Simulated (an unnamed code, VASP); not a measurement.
# TiS2 in two plane-wave programs, part 2 of 2

Aim: how closely do two programs agree when they are given the same cell, functional and k mesh? The cell is taken from a series of runs on this material, whose earlier steps may have relaxed, scaled, displaced or heated it; both programs get it as it stands.

VASP 6.6.1 and the unnamed code.

So far: Starting point; VASP: zone-centre phonons, PBE with D3(BJ).

### Step 3. The unnamed code: zone-centre phonons, PBE with D3(BJ)

Level of this step: the unnamed code beside VASP: Kohn-Sham DFT, plane waves, PBE with D3(BJ) (unnamed code).

The unnamed code runs on its PAW soft_1 files.

The same cell, functional, mesh and smearing now go to the unnamed code, which takes its cutoff from its data sets.

input.yaml reads:

```yaml
crystal:
  lattice:
    - [3.3687691094, 0.0, 0.0]
    - [-1.6843845547, 2.9174396282, 0.0]
    - [0.0, 0.0, 5.357449421]
  atoms:
    - { symbol: S, position: [0.333333333, 0.666666667, 0.2642929963] }
    - { symbol: S, position: [0.666666667, 0.333333333, 0.7357070037] }
    - { symbol: Ti, position: [0.0, 0.0, 0.0] }
kpoints:
  mp_grid: { grid: [15, 15, 8] }
hamiltonian:
  xc: pbe
  dispersion: d3bj
  pseudopotentials: { kind: paw, paw: { folder: soft_1 } }
scf:
  occupations: { method: methfessel_paxton, width: 0.2 }
output:
  eigenvalues: true
phonons:
  method: dfpt
```

Started as:

```
$ dft run input.yaml --threads 4 --pin off --max-ram 10240MiB --backend cpu --events-out ev --progress --plain --runs-dir out
```

Numbers of over 12 decimals in the logs are rounded to 6 here.

What it wrote:

```text
Engine: dft, x86_64-unknown-linux-gnu
Pseudopotentials: kind: paw
Pseudopotential: S, paw, valence charge 6, recommended cutoff 420 eV (normal), soft_1/S.paw
Pseudopotential: Ti, paw, valence charge 12, recommended cutoff 420 eV (normal), soft_1/Ti.paw
Functional definition: PBE
  parameter kappa = 0.804
  parameter beta = 0.066725
  exchange = pbe_x(kappa = kappa, mu = beta*pi^2/3)
  correlation = pbe_c(beta = beta)
Crystal: 3 atoms, lattice volume = 52.654 Å³
Basis set: ecut = 420 eV, 1085 PW (Γ), exchange–correlation on 48×48×72 points (8 copies of the dense FFT grid, shifted against one another)
Bands: 16, of which v1, the nominal top of the filled ones, is band 12 counted from 1 (11 counted from 0)
Symmetry: 12 space group operations
k-points: 488 of 1800 (irreducible under 2 space group operations, time reversal used)
Non-local potential: S, projectors of the file, l = 0: 2, l = 1: 2, l = 2: 1
Non-local potential: Ti, projectors of the file, l = 0: 3, l = 1: 2, l = 2: 3, l = 3: 1
PAW form: soft (Blöchl's): semilocal exchange-correlation on the pseudo side does not see the compensation charge
PAW one-centre angular grid: S, 110 points (default); XC on 64 Gauss nodes
PAW one-centre angular grid: Ti, 590 points (default); XC on 64 Gauss nodes
Initial density: superposition of atomic densities (chi_scale 0.1, normalization cell, long waves kept (reshape's long-wave potential 0.04 eV rms))
Initial wavefunctions: pseudopotential atomic-orbital guess
Functional: x = pbe(κ = 0.804, μ = 0.219515), c = pbe(β = 0.066725)
SCF iter   1: F=—  HF=-4310.539505 eV  |F-HF|=—  |Δ(HF+E_count)|=         —  Δρ=9.23e-2  dr2=1.36e1  ethr=3.10e-3  ⟨swp⟩=5.4  Hψ=41626  notcnv=0
preconditioner: auto → Kerker (q_TF=auto, 2.393 Å⁻¹)  [metal: Δε(μ)=0.016 eV  Ē_g=6.585 eV  σ=0.200 eV  W_gap=0.07  n_scr=10 (ndim 8)  ℏωp=20.5 eV  f_vac=0.000  D(μ)=1.35/eV (n_scr^D=8)]
SCF iter   2: F=—  HF=-4309.454424 eV  |F-HF|=—  |Δ(HF+E_count)|=    1.09e0  S|Δr|=    0.00e0  Δρ=4.79e-2  dr2=4.44e0  ethr=3.10e-3  ⟨swp⟩=2.7  Hψ=13888  notcnv=0
SCF iter   3: F=—  HF=-4308.849051 eV  |F-HF|=—  |Δ(HF+E_count)|=   6.05e-1  S|Δr|=    0.00e0  Δρ=9.48e-3  dr2=1.42e-1  ethr=3.10e-3  ⟨swp⟩=3.1  Hψ=13631  notcnv=0  defer=6
SCF iter   4: F=—  HF=-4308.830793 eV  |F-HF|=—  |Δ(HF+E_count)|=   1.83e-2  S|Δr|=    0.00e0  Δρ=3.56e-3  dr2=9.55e-3  ethr=5.92e-4  ⟨swp⟩=1.6  Hψ=11500  notcnv=0
SCF iter   5: F=—  HF=-4308.831815 eV  |F-HF|=—  |Δ(HF+E_count)|=   1.02e-3  S|Δr|=    0.00e0  Δρ=1.35e-3  dr2=1.36e-3  ethr=3.98e-5  ⟨swp⟩=2.0  Hψ=10756  notcnv=0
SCF iter   6: F=—  HF=-4308.832196 eV  |F-HF|=—  |Δ(HF+E_count)|=   3.81e-4  S|Δr|=    0.00e0  Δρ=3.65e-4  dr2=9.51e-5  ethr=5.68e-6  ⟨swp⟩=2.0  Hψ=10654  notcnv=0
SCF iter   7: F=—  HF=-4308.832224 eV  |F-HF|=—  |Δ(HF+E_count)|=   2.79e-5  S|Δr|=    0.00e0  Δρ=7.86e-5  dr2=4.58e-6  ethr=3.96e-7  ⟨swp⟩=2.7  Hψ=13793  notcnv=0
SCF iter   8: F=—  HF=-4308.832226 eV  |F-HF|=—  |Δ(HF+E_count)|=   1.77e-6  S|Δr|=    0.00e0  Δρ=2.08e-5  dr2=2.84e-7  ethr=1.91e-8  ⟨swp⟩=2.1  Hψ=11325  notcnv=0
SCF iter   9: F=—  HF=-4308.832226 eV  |F-HF|=—  |Δ(HF+E_count)|=   6.13e-7  S|Δr|=    0.00e0  Δρ=6.79e-6  dr2=3.39e-8  ethr=1.19e-9  ⟨swp⟩=2.2  Hψ=11498  notcnv=0
SCF iter  10: F=—  HF=-4308.832226 eV  |F-HF|=—  |Δ(HF+E_count)|=   1.95e-9  S|Δr|=    0.00e0  Δρ=7.10e-7  dr2=2.53e-10  ethr=1.41e-10  ⟨swp⟩=2.2  Hψ=11204  notcnv=0
SCF iter  11: F=—  HF=-4308.832226 eV  |F-HF|=—  |Δ(HF+E_count)|=  2.96e-10  S|Δr|=    0.00e0  Δρ=2.11e-7  dr2=2.19e-11  ethr=1.05e-12  ⟨swp⟩=2.4  Hψ=13784  notcnv=0
SCF iter  12: F=-4308.832226 eV  HF=-4308.832226 eV  |F-HF|=0.00e0  |Δ(HF+E_count)|=  2.64e-11  S|Δr|=    0.00e0  Δρ=5.03e-8  dr2=1.54e-12  ethr=1.00e-12  ⟨swp⟩=6.9  Hψ=36464  notcnv=0
the search or the solves at the SCF's close seem to have found levels that the self-consistency loop had missed (the run counts 14). By its estimate they hold under 1e-12 electrons; where the run keeps them, the occupations were computed again with them
SCF 1 converged in 12 iterations: F = -4308.832226 eV  dr2 = 1.54e-12
  greatest PAW one-centre occupation: 0.999 electrons in one spin orbital (limit 2), on the Ti atom at site 2 (counted from 0), in its partial waves of l = 0
DFPT response loops at Γ: preconditioner auto → Kerker (q_TF=auto, 2.393 Å⁻¹) (partly filled bands, converged f_vac=0.000); β = 1.00, the filter's whole step (`scf.mixing.beta` (0.50) is not read by the response loops under this deck's `scf.mixing.preconditioner`; to damp them name `kerker` or `kerker_dos`, under which they read `scf.mixing.beta`, and type it under 1.00, their step now; both keys bind the ground state too); Broyden in place of MSR1
SCF converged after 12 iterations
Stability not checked: this state was not tested for a lower state beside it, because cold or Methfessel-Paxton smearing, or corrected tetrahedra, fill the levels in a way that the test cannot read (fill_not_monotonic; see scf.lower_state_search)
Free energy (F): -4308.832226 eV
Harris-Foulkes:  -4308.832226 eV  (|F-HF|=0.00e0)
Internal energy: -4308.834565 eV  (E = F + TS)
E sigma→0 (E₀):  -4308.832811 eV
Entropy (-TS):   0.002339 eV (0.780 meV/atom)
Fermi energy:    9.056736 eV
--- Per-component energies (eV) ---
  E_band       = -186.820891
  E_kinetic    = 492.344834
  E_local      = -1479.179582  (includes V_loc(G=0)·N_el)
  E_nonlocal   = 128.318165
  E_hartree    = 587.608001
  E_xc         = -295.182533
  E_vxc        = -312.528908  (∫ρ·V_xc dr)
  E_paw        = -2258.021312  (= ΣΔE_a)
  E_vpaw       = -190.991323  (= ΣTr[D̂ρ^β])
  E_aug_tail   = -0.000073  (compensation charges beyond the density's cutoff)
  E_ewald      = -1483.458033
  E_disp       = -1.264034  (pairwise vdW)
  E_smearing   = 0.002339  (= −TS)
  E_closure    = 0.000000  (closes the sum)
  Σ components = -4308.832226   (vs F -4308.832226, Δ=0.00e0)
--- Band table (eV; the first three rows and the last of 488) ---
  k-point 0: bands = [... 8 lower, 6.1536, 9.1655, 9.1655, 9.4533, 9.5633, 9.5633, 9.9612, 12.4283]
  k-point 1: bands = [... 8 lower, 6.1664, 8.8987, 9.1094, 9.1094, 9.5595, 9.5595, 10.2652, 12.5113]
  k-point 2: bands = [... 8 lower, 6.1982, 7.9755, 8.9825, 8.9825, 9.5469, 9.5469, 10.5248, 12.7109]
  k-point 487: bands = [... 8 lower, 5.5449, 5.9019, 6.3980, 7.1845, 10.0373, 10.7232, 10.9223, 12.0777]
--- Phonons (Γ-DFPT): 4 representative perturbations + reference, on 488 of 1800 k-points (Σ response iterations 12) ---
  k mesh reduced under 2 symmetry operations, with k and −k counted as one. Each operation leaves every solved perturbation unchanged. A smaller set is not used because it would not reduce the number of displacements times k-points to solve
  ASR residual: 3.117e-5 → 0.000e0 eV/Å²; symmetrization residual: 5.339e-6 eV/Å²
  pairwise dispersion correction: d3bj (s6 = 1.0, s8 = 0.7875, a1 = 0.4289, a2_bohr = 4.4407), with the weights of each atom's references fixed at the reference crystal's, and the forces and stress that the weights' published response gives there kept as a pressure on the atom's counted neighbours (hamiltonian.dispersion)
  ASR residual per site (eV/Å²): 3.12e-5 3.12e-5 5.10e-6
  Γ frequencies (cm⁻¹): 0.00 0.00 0.00 174.60 174.60 246.95 246.95 348.61 384.44
  non-analytic LO–TO correction: not included (Born effective charges unavailable; polar crystals: no LO–TO splitting at Γ)
```

Wall time 91 s (4 threads of Intel Xeon at 2.50GHz (Skylake/Cascade Lake), shared host); peak memory 1.5 GiB.

### Step 4. Comparison

Known differences besides the potentials themselves: the cutoff is 420 eV in the unnamed code and 500 eV in VASP; the unnamed code takes the dispersion share of the force constants at frozen C6 weights, VASP differentiates the full forces; VASP uses finite displacements, the unnamed code perturbation theory. Total energies have different zeros and are not compared.

Compared:

| quantity | unnamed code | VASP | difference |
| --- | --- | --- | --- |
| optical mode 1 to 2 (cm⁻¹) | 174.6 | 175.4 | -0.44 % |
| optical mode 3 to 4 (cm⁻¹) | 246.9 | 247.1 | -0.07 % |
| optical mode 5 (cm⁻¹) | 348.6 | 348.7 | -0.01 % |
| optical mode 6 (cm⁻¹) | 384.4 | 385.7 | -0.32 % |

Modes are paired by rising frequency, not by their patterns, so a pair may set unlike modes beside each other; they are those without the splitting of longitudinal modes.

### Step 5. What came out

* r.m.s. difference of the optical zone-centre modes, each program's sorted by frequency (zone-centre phonons, PBE with D3(BJ)): 0.68 cm⁻¹

**Reading.** The r.m.s. difference of the optical zone-centre modes, each program's sorted by frequency is 0.68 cm⁻¹ (zone-centre phonons, PBE with D3(BJ)). Such differences can come from data sets, numerical settings and the points named under the comparisons, not from the functional's error against experiment.

[Lines on the potential files, build, host, timing and source positions are cut from VASP's logs without a mark.]

[Logs are printed without paths, hosts, clocks, repeated set-up lines and the standing remarks that a program may print on its own settings, such as how far it seeks lower states.]

[Hosts, paths, dates, database ids (printed as entryN), source tags and the programs' standing remarks are cut or masked in the printed files.]

[VASP runs that did not converge can be left out without a line of their own.]
